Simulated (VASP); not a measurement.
## Lattice vibrations of LuH2

Wanted: whether LuH2 is dynamically stable, and its vibrational spectrum. The start is a cell from a database of measured crystal structures.

Main program and level: VASP 6.6.1; PBEsol, 4f electrons in the core; plane waves and PAW (Lu_3, H).

Most raw output is cut from this account.

## Step 1: Starting point

The structure is cubic, space group Fm-3m (No. 225). The conventional cell has a = 5.033 Å, b = 5.033 Å, c = 5.033 Å, α = 90.00°, β = 90.00°, γ = 90.00°. Nearest to Lu lie 8 H at 2.18 Å. Nearest to H lie 4 Lu at 2.18 Å. Farther neighbours are not listed.

## Step 2: Relax the host

Cell and atoms are relaxed first, so that later runs start from this functional's own cell.

Input file INCAR:

```
SYSTEM = LuH2
PREC = Accurate
ENCUT = 350
EDIFF = 1E-06
NELM = 120
ISMEAR = 0
SIGMA = 0.05
LREAL = .FALSE.
ALGO = Normal
GGA = PS
NBANDS = 11
LORBIT = 11
LWAVE = .FALSE.
LCHARG = .FALSE.
KPAR = 4
IBRION = 2
NSW = 40
ISIF = 3
EDIFFG = -0.02
POTIM = 0.4
```

Input file POSCAR:

```
LuH2
1.0
    0.0000000000      2.5165000000      2.5165000000
    2.5165000000      0.0000000000      2.5165000000
    2.5165000000      2.5165000000      0.0000000000
Lu H
1 2
Direct
    0.0000000000      0.0000000000      0.0000000000
    0.7500000000      0.7500000000      0.7500000000
    0.2500000000      0.2500000000      0.2500000000
```

Input file KPOINTS:

```
Automatic mesh
0
Gamma
7 7 7
0 0 0
```

The projector-augmented-wave data sets are Lu_3 and H (PBE family, release 64).

On the command line:

```sh
$ mpirun -np 4 vasp_std
```

It took 7.8 s on 4 MPI ranks of AMD EPYC 7R43, shared host; peak memory 0.42 GiB.

The data set Lu_3 holds the 4f electrons frozen in the core, so no f bands or f moments appear. This run has no spin polarisation. Its electron count is odd, so without a moment it is a metal by construction. The k-mesh is coarse for a metal. The PAW data sets were made with PBE, which is usual practice but a small mismatch for other functionals. The run keeps the 48 symmetry operations of its start, so it cannot find a distortion of lower symmetry.

Relaxation path:

```
step  energy less that of the first step (eV)  largest force (eV/Å)  pressure (GPa)  volume (Å³)
   1                                   0.0000                0.0000           -4.80        31.87
   2                                  -0.0228                0.0000           -1.39        30.71
   3                                  -0.0246                0.0000           -0.06        30.31
```

```
conventional cell, symmetrised  before  after  change
                         a (Å)   5.033  4.949  -1.7 %
                         b (Å)   5.033  4.949  -1.7 %
                         c (Å)   5.033  4.949  -1.7 %
              volume (Å³/atom)   10.62  10.10  -4.9 %
```

Final coordinates:

```
Lu H
1.0
     0.00000    2.47464    2.47464
     2.47464    0.00000    2.47464
     2.47464    2.47464    0.00000
Lu H
1 2
Direct
  0.00000 0.00000 0.00000
  0.75000 0.75000 0.75000
  0.25000 0.25000 0.25000
```

This step gave:

```
electronic cycles       : 25
electrons               : 11
free energy (TOTEN)     : -13.71 eV
energy at zero smearing : -13.71 eV
Fermi energy            : 2.982 eV
pressure                : -0.05609 GPa
metallic                : yes
```

The run ended after 3 ionic steps, 0.025 eV below its first step, once forces and stress met EDIFFG = -0.02.

## Step 3: Tight relaxation

Force constants are second derivatives, so residual forces and stress must first be far smaller than in an ordinary relaxation. Mesh or cutoff differ from the step before, as the input shows, which can move the cell too.

Input file INCAR:

```
SYSTEM = LuH2
PREC = Accurate
ENCUT = 350
EDIFF = 1E-08
NELM = 120
ISMEAR = 1
SIGMA = 0.2
LREAL = .FALSE.
ALGO = Fast
GGA = PS
NBANDS = 11
LORBIT = 11
LWAVE = .FALSE.
LCHARG = .FALSE.
KPAR = 4
IBRION = 1
NSW = 30
ISIF = 3
EDIFFG = -0.002
POTIM = 0.4
```

Input file POSCAR:

```
LuH2
1.0
    0.0000000000      2.4746395541      2.4746395541
    2.4746395541      0.0000000000      2.4746395541
    2.4746395541      2.4746395541      0.0000000000
Lu H
1 2
Direct
    0.0000000000      0.0000000000      0.0000000000
    0.7500000000      0.7500000000      0.7500000000
    0.2500000000      0.2500000000      0.2500000000
```

Input file KPOINTS:

```
Automatic mesh
0
Gamma
11 11 11
0 0 0
```

On the command line:

```sh
$ mpirun -np 4 vasp_std
```

Run time: 9.6 s. Hardware: 4 MPI ranks; peak memory 0.46 GiB; 35 s of CPU time.

Little changed from the start: no atom moved by 0.005 Å and no cell edge by 0.1 %.

Numbers from this step:

| Property | Result |
| --- | --- |
| electronic cycles | 24 |
| free energy (TOTEN) | -13.68 eV |
| energy at zero smearing | -13.68 eV |
| Fermi energy | 3.195 eV |
| pressure | -0.003653 GPa |

The run ended after 2 ionic steps, 0.000 eV below its first step, once forces and stress met EDIFFG = -0.002.

## Step 4: Force constants in the supercell

System of this step: LuH2. Symmetry: Fm-3m, No. 225, cubic system. The conventional cell has a = 4.948 Å, b = 4.948 Å, c = 4.948 Å, α = 90.00°, β = 90.00°, γ = 90.00°. Lu has 8 H at 2.14 Å nearest. Nearest to H lie 4 Lu at 2.14 Å. Farther neighbours are not listed.

Each independent atom is moved by 0.015 Å both ways; the forces give the force constants out to half the supercell.

Input file INCAR:

```
SYSTEM = LuH2
PREC = Accurate
ENCUT = 350
EDIFF = 1E-07
NELM = 120
ISMEAR = 1
SIGMA = 0.2
LREAL = .FALSE.
ALGO = Fast
GGA = PS
NBANDS = 68
LWAVE = .FALSE.
LCHARG = .FALSE.
KPAR = 4
IBRION = 6
NSW = 1
NFREE = 2
POTIM = 0.015
ISIF = 0
ADDGRID = .TRUE.
```

Input file POSCAR:

```
LuH2
1.0
    0.0000000000      4.9483791402      4.9483791402
    4.9483791402      0.0000000000      4.9483791402
    4.9483791402      4.9483791402      0.0000000000
Lu H
8 16
Direct
    0.0000000000      0.0000000000      0.0000000000
    0.0000000000      0.0000000000      0.5000000000
    0.0000000000      0.5000000000      0.0000000000
    0.0000000000      0.5000000000      0.5000000000
    0.5000000000      0.0000000000      0.0000000000
    0.5000000000      0.0000000000      0.5000000000
    0.5000000000      0.5000000000      0.0000000000
    0.5000000000      0.5000000000      0.5000000000
    0.3750000000      0.3750000000      0.3750000000
    0.3750000000      0.3750000000      0.8750000000
    0.3750000000      0.8750000000      0.3750000000
    0.3750000000      0.8750000000      0.8750000000
    0.8750000000      0.3750000000      0.3750000000
    0.8750000000      0.3750000000      0.8750000000
    0.8750000000      0.8750000000      0.3750000000
    0.8750000000      0.8750000000      0.8750000000
    0.1250000000      0.1250000000      0.1250000000
    0.1250000000      0.1250000000      0.6250000000
    0.1250000000      0.6250000000      0.1250000000
    0.1250000000      0.6250000000      0.6250000000
    0.6250000000      0.1250000000      0.1250000000
    0.6250000000      0.1250000000      0.6250000000
    0.6250000000      0.6250000000      0.1250000000
    0.6250000000      0.6250000000      0.6250000000
```

Input file KPOINTS:

```
Automatic mesh
0
Gamma
5 5 5
0 0 0
```

On the command line:

```sh
$ mpirun -np 4 vasp_std
```

The job ended after 9.3 min (4 MPI ranks; peak memory 2.4 GiB).

The last energy, forces, stress and levels in OUTCAR belong to the last displaced cell, not to the cell of POSCAR.

This step gave:

```
electrons          : 88
lowest frequency   : -1.68e-5 cm⁻¹
highest frequency  : 1233 cm⁻¹
dynamically stable : yes
zero point energy  : 146.6 meV/atom
heat capacity 300  : 10.33 J/K/mol of atoms
entropy 300        : 14.30 J/K/mol of atoms
```

No long-range dipole term. Phonon branches along the path, in cm⁻¹:

```
          point  branch 1  branch 2  branch 3  branch 4  branch 5  branch 6  branch 7  branch 8  branch 9
              Γ         0         0         0      1025      1025      1025      1233      1233      1233
0.53 of the way        91        91       127      1070      1070      1134      1134      1181      1181
              X       120       120       166      1052      1110      1110      1141      1141      1221
0.47 of the way       117       124       159      1059      1102      1113      1136      1150      1210
              W       114       140       140      1079      1079      1123      1123      1179      1180
0.47 of the way       114       132       147      1069      1092      1118      1130      1162      1193
              K       114       127       150      1064      1104      1111      1140      1145      1200
0.53 of the way        77        86       113      1057      1084      1092      1163      1174      1193
              Γ         0         0         0      1025      1025      1025      1233      1233      1233
0.53 of the way        71        71       112      1065      1065      1073      1182      1182      1193
              L        90        90       136      1066      1066      1083      1167      1167      1187
0.47 of the way       100       111       138      1075      1082      1094      1155      1164      1178
              U       114       127       150      1064      1104      1111      1140      1145      1200
0.47 of the way       114       131       148      1068      1094      1117      1131      1160      1194
              W       114       140       140      1079      1079      1123      1123      1179      1180
0.47 of the way       105       121       138      1082      1082      1102      1145      1169      1173
              L        90        90       136      1066      1066      1083      1167      1167      1187
0.53 of the way       103       115       138      1075      1086      1097      1152      1161      1179
              K       114       127       150      1064      1104      1111      1140      1145      1200
      jump to U       114       127       150      1064      1104      1111      1140      1145      1200
0.47 of the way       118       122       161      1056      1107      1110      1141      1143      1214
              X       120       120       166      1052      1110      1110      1141      1141      1221
```

The phonon density of states has structure finer than the step of the table below, so its rows give means over 50 cm⁻¹, whole bins alone (the curve runs from -116 to 1355 cm⁻¹). Peaks (cm⁻¹: height): 112.2: 0.0587, 134.3: 0.0428, 1075.8: 0.0606, 1164.1: 0.0645, 1178.8: 0.0677.

Table of phonon density of states by frequency; means over each step:

```
frequency (cm⁻¹)  phonon density of states (states/cm⁻¹/cell)
             -50                                            0
               0                                       1.1e-4
              50                                      0.00417
             100                                       0.0360
             150                                       0.0188
             200                                            0
             250                                            0
             300                                            0
             350                                            0
             400                                            0
             450                                            0
             500                                            0
             550                                            0
             600                                            0
             650                                            0
             700                                            0
             750                                            0
             800                                            0
             850                                            0
             900                                            0
             950                                            0
            1000                                       2.1e-5
            1050                                       0.0190
            1100                                       0.0405
            1150                                       0.0395
            1200                                       0.0217
            1250                                       3.6e-4
            1300                                            0
```

Heat capacity at constant volume against temperature:

temperature (K), heat capacity at constant volume (J/K/mol of atoms) and a bar:
```
        0        0.0 
       25        0.8 #
       75        5.7 ########
      100        6.7 #########
      150        7.6 ##########
      175        7.9 ###########
      200        8.2 ###########
      250        9.1 #############
      275        9.7 #############
      300       10.3 ##############
      350       11.7 ################
      375       12.4 #################
      425       13.8 ###################
      450       14.4 ####################
      475       15.1 #####################
      525       16.2 ######################
      550       16.7 #######################
      575       17.2 ########################
      625       18.0 #########################
      650       18.4 #########################
      700       19.1 ##########################
      725       19.4 ###########################
      750       19.7 ###########################
      800       20.2 ############################
      825       20.5 ############################
      850       20.7 #############################
      900       21.1 #############################
      925       21.2 #############################
      975       21.6 ##############################
     1000       21.7 ##############################
```

The vibrational entropy by temperature:

```
temperature (K)  vibrational entropy (J/K/mol of atoms)
              0                                       0
             25                                   0.229
             50                                    1.72
             75                                    3.66
            100                                    5.45
            125                                    7.01
            150                                    8.36
            200                                    10.6
            225                                    11.6
            250                                    12.5
            275                                    13.4
            300                                    14.3
            325                                    15.2
            350                                    16.0
            375                                    16.8
            400                                    17.7
            425                                    18.5
            450                                    19.3
            475                                    20.1
            525                                    21.6
            550                                    22.4
            575                                    23.2
            600                                    23.9
            625                                    24.6
            650                                    25.3
            675                                    26.0
            700                                    26.7
            725                                    27.4
            750                                    28.1
            775                                    28.7
            800                                    29.4
            850                                    30.6
            875                                    31.2
            900                                    31.8
            925                                    32.4
            950                                    32.9
            975                                    33.5
           1000                                    34.0
```

## Step 5: Summary of results

```json
{
 "highest frequency": "1233 cm⁻¹",
 "lowest frequency": "-1.7e-5 cm⁻¹",
 "zero point energy": "147 meV/atom",
 "heat capacity 300": "10.3 J/K/mol of atoms",
 "entropy 300": "14.3 J/K/mol of atoms"
}
```

The spectrum reaches 1233 cm⁻¹, and its lowest point lies at 0 cm⁻¹. No mode is imaginary, so the structure is a local minimum as far as this supercell can tell. Frequencies between the wave vectors that fit the supercell are interpolated.

[Lines on the potential files, build, host, timing and source positions are cut from VASP's logs without a mark.]

[Logs are printed without paths, hosts, clocks, repeated set-up lines and the standing remarks that a program may print on its own settings, such as how far it seeks lower states.]

[Hosts, paths, dates, database ids (printed as entryN), source tags and the programs' standing remarks are cut or masked in the printed files.]

[Runs that stopped without an error message from VASP are left out.]
